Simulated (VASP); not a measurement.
# SrMg (R-3m) in VASP: a series of runs, part 2 of 2

VASP 6.6.1. Earlier steps stand in the parts before.

## (4) Single point, PBEsol

Contents of INCAR:

```
SYSTEM = SrMg
ALGO = Fast
EDIFF = 1E-7
ENCUT = 520
GGA = PS
ISIF = 2
ISMEAR = 0
LASPH = .TRUE.
LCHARG = .FALSE.
LREAL = .FALSE.
LWAVE = .FALSE.
NBANDS = 13
NELM = 80
PREC = Accurate
SIGMA = 0.15
```

Contents of KPOINTS:

```
k-points
0
G
  14 14 14
  0 0 0
```

Contents of POSCAR:

```
SrMg
1.0
    3.9532841123      0.4753215502      0.4753215502
    0.4753215502      3.9532841123      0.4753215502
    0.4753215502      0.4753215502      3.9532841123
Sr Mg
1 1
Direct
    0.5000000000      0.5000000000      0.5000000000
    0.0000000000      0.0000000000      0.0000000000
```

Potentials or basis: VASP PAW PBE potentials, release 64 (Sr_sv, Mg).

Run with:

```console
$ cat potpaw_PBE.64/Sr_sv/POTCAR potpaw_PBE.64/Mg/POTCAR > POTCAR
$ mpirun -np 1 vasp_std > vasp.out
```

OUTCAR:

```text
SYSTEM = SrMg
   EDIFF = 1E-7
   ENCUT = 520
   GGA = PS
   ISIF = 2
   ISMEAR = 0
   LASPH = .TRUE.
   LREAL = .FALSE.
   NELM = 80
   PREC = Accurate

 ion  position               nearest neighbor table
   1  0.500  0.500  0.500-   2 3.17   2 3.17   2 3.17   2 3.17   2 3.17   2 3.17   2 4.25   2 4.25

   2  0.000  0.000  0.000-   1 3.17   1 3.17   1 3.17   1 3.17   1 3.17   1 3.17   1 4.25   1 4.25

  LATTYP: Found a trigonal (rhomboedric) cell.
 ALAT       =     4.0100269855
 COS(alpha) =     0.2477620922

  Lattice vectors:

 A1 = (   3.9532841123,   0.4753215502,   0.4753215502)
 A2 = (   0.4753215502,   3.9532841123,   0.4753215502)
 A3 = (   0.4753215502,   0.4753215502,   3.9532841123)

Analysis of symmetry for initial positions (statically):
=====================================================================
 Subroutine PRICEL returns:
 Original cell was already a primitive cell.

 Routine SETGRP: Setting up the symmetry group for a
 trigonal (rhombohedral) supercell.

 Subroutine GETGRP returns: Found 12 space group operations
 (whereof 12 operations were pure point group operations)
 out of a pool of 12 trial point group operations.

The static configuration has the point symmetry D_3d.

Analysis of symmetry for dynamics (positions and initial velocities):
=====================================================================
 Subroutine PRICEL returns:
 Original cell was already a primitive cell.

 Routine SETGRP: Setting up the symmetry group for a
 trigonal (rhombohedral) supercell.

 Subroutine GETGRP returns: Found 12 space group operations
 (whereof 12 operations were pure point group operations)
 out of a pool of 12 trial point group operations.

The dynamic configuration has the point symmetry D_3d.

 Subroutine INISYM returns: Found 12 space group operations
 (whereof 12 operations are pure point group operations),
 and found     1 'primitive' translations

----------------------------------------------------------------------------------------

                                     Primitive cell

  volume of cell :      59.3190

  direct lattice vectors                    reciprocal lattice vectors
     3.953284112  0.475321550  0.475321550     0.259655839 -0.027868820 -0.027868820
     0.475321550  3.953284112  0.475321550    -0.027868820  0.259655839 -0.027868820
     0.475321550  0.475321550  3.953284112    -0.027868820 -0.027868820  0.259655839

  length of vectors
     4.010026986  4.010026986  4.010026986     0.262629962  0.262629962  0.262629962

  position of ions in fractional coordinates (direct lattice)
     0.500000000  0.500000000  0.500000000
     0.000000000  0.000000000  0.000000000

  ion indices of the primitive-cell ions
   primitive index   ion index
                 1           1
                 2           2

----------------------------------------------------------------------------------------

 KPOINTS: k-points

Automatic generation of k-mesh.
 Grid dimensions read from file:
 generate k-points for:   14   14   14

 Generating k-lattice:

  Cartesian coordinates                     Fractional coordinates (reciprocal lattice)
     0.018546846 -0.001990630 -0.001990630     0.071428571 -0.000000000  0.000000000
    -0.001990630  0.018546846 -0.001990630    -0.000000000  0.071428571  0.000000000
[... 43 lines left out ...]
   dimension x,y,z NGX =    30 NGY =   30 NGZ =   30
   dimension x,y,z NGXF=    60 NGYF=   60 NGZF=   60
   ions per type =               1   1
   NGX,Y,Z   is equivalent  to a cutoff of  12.44, 12.44, 12.44 a.u.
   NGXF,Y,Z  is equivalent  to a cutoff of  24.87, 24.87, 24.87 a.u.
 SYSTEM =  SrMg
   PREC   = accura    normal or accurate (medium, high low for compatibility)
   ISTART =      0    job   : 0-new  1-cont  2-samecut
   ICHARG =      2    charge: 1-file 2-atom 10-const
   ISPIN  =      1    spin polarized calculation?
   LNONCOLLINEAR =      F non collinear calculations
   LSORBIT =      F    spin-orbit coupling
   LASPH  =      T    aspherical Exc in radial PAW
   ENCUT  =  520.0 eV  38.22 Ry    6.18 a.u.   7.46  7.46  7.46*2*pi/ulx,y,z
   NELM   =     80;   NELMIN=  2; NELMDL= -5     # of ELM steps
   EDIFF  = 0.1E-06   stopping-criterion for ELM
   LREAL  =      F    real-space projection
   EDIFFG = 0.1E-05   stopping-criterion for IOM
   NSW    =      0    number of steps for IOM
   IBRION =     -1    ionic relax: 0-MD 1-quasi-New 2-CG
   NFREE  =      0    steps in history (QN), initial steepest desc. (CG)
   ISIF   =      2    stress and relaxation
   ISYM   =      2    0-nonsym 1-usesym 2-fastsym
   POTIM  = 0.5000    time-step for ionic-motion
   TEBEG  =    0.0;   TEEND  =   0.0 temperature during run
   PSTRESS=    0.0 pullay stress
   NELECT =      12.0000    total number of electrons
   NUPDOWN=      -1.0000    fix difference up-down
   EMIN   =  10.00;   EMAX   =-10.00  energy-range for DOS
   EFERMI =   0.00;   METHOD = LEGACY
   ISMEAR =     0;   SIGMA  =   0.15  broadening in eV -4-tet -1-fermi 0-gaus
   EFERMI_NEDOS =   21; number of points for ismear=-14 and -15
   IALGO  =     68    algorithm
   IMIX   =      4    mixing-type and parameters
     AMIX     =   0.40;   BMIX     =  1.00
     AMIX_MAG =   1.60;   BMIX_MAG =  1.00
  volume/ion in A,a.u.               =      29.66       200.15
  Fermi-wavevector in a.u.,A,eV,Ry     =   0.961031  1.816085 12.566071  0.923580
  Thomas-Fermi vector in A             =   2.090367
   LORBIT       =      0    0 simple, 1 ext, 2 COOP (PROOUT), +10 PAW based schemes
   GGA     = PS    functional components
   LHFCALC =     F    Hartree Fock is set to
   AEXX    =    0.0000 exact exchange contribution
   IVDW    =     0    specifies the selected vdW correction
   LEPSILON=     F    determine dielectric tensor
   LRPA    =     F    only Hartree local field effects (RPA)
 non-spin polarized calculation
 RMM-DIIS sequential band-by-band and
 Gauss-broadening in eV      SIGMA  =   0.15
  energy-cutoff  :      520.00
  volume of cell :       59.32
 maximum number of plane-waves:      1619
 NGX is ok and might be reduce to    30
   NGX = 15   NGY = 15   NGZ = 15

 number of electron      12.0000000 magnetization

 Free energy of the ion-electron system (eV)
  ---------------------------------------------------
  ext. energy  EPLUGINS =         0.00000000
  ---------------------------------------------------
  free energy    TOTEN  =        -2.92774588 eV

  energy without entropy =       -2.90752092  energy(sigma->0) =       -2.91763340

 E-fermi :   2.7644     XC(G=0):  -8.7101

 val. band max:        2.7592279119   @ k =  -0.2857   0.2857   0.1429
 cond. band min:       2.7700103658   @ k =  -0.2143   0.1429   0.0000
 fundamental gap:      0.0107824539
 Fermi energy:         2.7644424100

 k-point     1 :       0.0000    0.0000    0.0000
  band No.  band energies     occupation
      1     -32.8077      2.00000
      2     -14.8390      2.00000
      3     -14.8390      2.00000
      4     -14.7666      2.00000
      5      -2.5508      2.00000
      6       3.6469      0.00000
      7       3.6469      0.00000
      8       6.4570      0.00000
      9       6.4570      0.00000
     10       7.0382      0.00000
     11       7.2393      0.00000
     12       7.2393      0.00000
     13       7.6623      0.00000
[... 354 lines left out ...]
  band No.  band energies     occupation
      1     -32.7970      2.00000
      2     -14.9642      2.00000
      3     -14.8559      2.00000
      4     -14.7994      2.00000
      5      -1.4831      2.00000
      6       2.6563      1.69217
      7       3.8215      0.00000
      8       4.4252      0.00000
      9       6.2536      0.00000
     10       6.6125      0.00000
     11       7.5363      0.00000
     12       8.9346      0.00000
     13       9.5968      0.00000

 [... further k-points ...]

------------------------ aborting loop because EDIFF is reached ----------------------------------------

  FORCE on cell =-STRESS in cart. coord.  units (eV):
  Direction    XX          YY          ZZ          XY          YZ          ZX
  --------------------------------------------------------------------------------------
  -------------------------------------------------------------------------------------
  Total        2.7650183      2.7650183      2.7650183     -1.2340459     -1.2340459     -1.2340459
  in kB       74.6817994     74.6817994     74.6817994    -33.3309794    -33.3309794    -33.3309794
  external PRESSURE =      74.6817994 kB  Pullay stress =       0.0000000 kB

 VOLUME and BASIS-vectors are now :
 -----------------------------------------------------------------------------
  energy-cutoff  :      520.00
  volume of cell :       59.32
      direct lattice vectors                 reciprocal lattice vectors
     3.953284112  0.475321550  0.475321550     0.259655839 -0.027868820 -0.027868820
     0.475321550  3.953284112  0.475321550    -0.027868820  0.259655839 -0.027868820
     0.475321550  0.475321550  3.953284112    -0.027868820 -0.027868820  0.259655839

 POSITION                                       TOTAL-FORCE (eV/Angst)
 -----------------------------------------------------------------------------------
      2.45196      2.45196      2.45196         0.000000     -0.000000     -0.000000
      0.00000      0.00000      0.00000        -0.000000      0.000000      0.000000
 -----------------------------------------------------------------------------------
    total drift:                                0.000000      0.000000     -0.000000

  FREE ENERGIE OF THE ION-ELECTRON SYSTEM (eV)
  ---------------------------------------------------
  free  energy   TOTEN  =        -2.9277458794 eV

  energy  without entropy=       -2.9075209193  energy(sigma->0) =       -2.91763340
```

stdout:

```text
POSCAR found type information on POSCAR SrMg
 POSCAR found :  2 types and       2 ions
 scaLAPACK will be used
 -----------------------------------------------------------------------------
|                                                                             |
[... 44 lines left out ...]
 num prob RMM:  15    -0.292774579167E+01   -0.14915E-06   -0.44525E-07  8121   0.223E-03    0.517E-04
 num prob WARNING in EDDRMM: call to ZHEGV failed, returncode =   6  3     10
 num prob  num prob  num prob  num prob  num prob  num prob WARNING in EDDRMM: call to ZHEGV failed, returncode =   8  4     11
 num prob WARNING in EDDRMM: call to ZHEGV failed, returncode =   6  3      8
 num prob WARNING in EDDRMM: call to ZHEGV failed, returncode =   8  4     11
 num prob WARNING in EDDRMM: call to ZHEGV failed, returncode =   8  4     11
```

Wall time 1.8 min (1 thread of Intel Xeon 6975P-C (Granite Rapids), shared host); peak memory 0.37 GiB.

What came out:

- Free energy: -2.9277 eV
- Pressure: 7.5 GPa
- Band gap on the k mesh: zero (bands 6 and 7 overlap by 1.50 eV)

Caveat: the cell stands under pressure; the PAW data sets were made with another functional, which shifts forces and pressure a little.

## (5) Single point, PBEsol

Contents of INCAR:

```
SYSTEM = SrMg
PREC = Accurate
ENCUT = 520
EDIFF = 1E-6
ISMEAR = 0
SIGMA = 0.15
LREAL = .FALSE.
LASPH = .TRUE.
NELM = 60
ALGO = Fast
ISIF = 2
LWAVE = .FALSE.
LCHARG = .TRUE.
GGA = PS
LELF = .TRUE.
LVHAR = .TRUE.
NBANDS = 13
```

Contents of KPOINTS:

```
Automatic mesh
0
G
  14 14 14
  0 0 0
```

Contents of POSCAR:

```
SrMg
1.0
    4.0074331231     -0.6165281728     -0.6165281728
   -0.6165281728      4.0074331231     -0.6165281728
   -0.6165281728     -0.6165281728      4.0074331231
Sr Mg
1 1
Direct
    0.5000000000      0.5000000000      0.5000000000
    0.0000000000      0.0000000000      0.0000000000
```

Run with:

```console
$ cat potpaw_PBE.64/Sr_sv/POTCAR potpaw_PBE.64/Mg/POTCAR > POTCAR
$ mpirun -np 1 vasp_std > vasp.out
```

Run time: 76 s. Hardware: 1 thread of Intel Xeon 6975P-C (Granite Rapids), shared host; peak memory 0.38 GiB.

The run converged. Its results:

```
Free energy            : -0.5534 eV
Pressure               : 12.5 GPa
Band gap on the k mesh : zero (bands 6 and 7 overlap by 1.89 eV)
```

Stress tensor (GPa, compression positive):
```
12.52 19.06 19.06
19.06 12.52 19.06
19.06 19.06 12.52
```

Levels at points of the mesh, in eV from the Fermi level:
| k point | band 2 | band 3 | band 4 | band 5 | band 6 | band 7 | band 8 | band 9 | band 10 | band 11 |
| --- | --- | --- | --- | --- | --- | --- | --- | --- | --- | --- |
| (0.00, 0.00, 0.00) | -18.74 | -17.91 | -17.91 | -4.97 | 1.11 | 1.11 | 1.86 | 3.53 | 3.53 | 4.86 |
| (0.50, 0.00, 0.00) | -18.88 | -18.05 | -17.91 | -2.10 | -1.82 | 0.71 | 1.65 | 3.62 | 3.87 | 4.88 |
| (0.50, 0.50, 0.00) | -18.78 | -18.13 | -17.96 | -2.55 | -0.74 | 0.46 | 2.11 | 2.92 | 2.93 | 5.58 |
| (0.50, 0.50, 0.50) | -18.87 | -18.09 | -18.09 | -1.29 | -1.29 | 0.95 | 1.29 | 2.83 | 2.83 | 5.27 |

Caveat: the cell stands under pressure; the PAW data sets were made with another functional, which shifts forces and pressure a little.

## (6) Summary

```tsv
cell	further INCAR settings	gap on the mesh (eV)	pressure (GPa)
a = 4.255 Å, angles 109.5°, 2 atoms	ALGO = Fast; EDIFF = 1e-06; NBANDS = 13	none	23.2
a = 3.994 Å, angles 101.4°, 2 atoms	ALGO = Fast; EDIFF = 1e-06; NBANDS = 13	none	7.9
a = 4.010 Å, angles 75.7°, 2 atoms	ALGO = Fast; EDIFF = 1e-07; NBANDS = 13	none	7.5
a = 4.101 Å, angles 105.7°, 2 atoms	ALGO = Fast; EDIFF = 1e-06; NBANDS = 13	none	12.5
```

Alike in all rows: task single point; level PBEsol; potentials or basis VASP PAW PBE potentials, release 64 (Sr_sv, Mg); no spin polarisation; k mesh 14 × 14 × 14; cutoff (eV) 520; smearing gaussian 0.15 eV.

Caveats: the cell stands under pressure; the PAW data sets were made with another functional, which shifts forces and pressure a little.

Absolute energies hang on the potentials; compare differences alone.
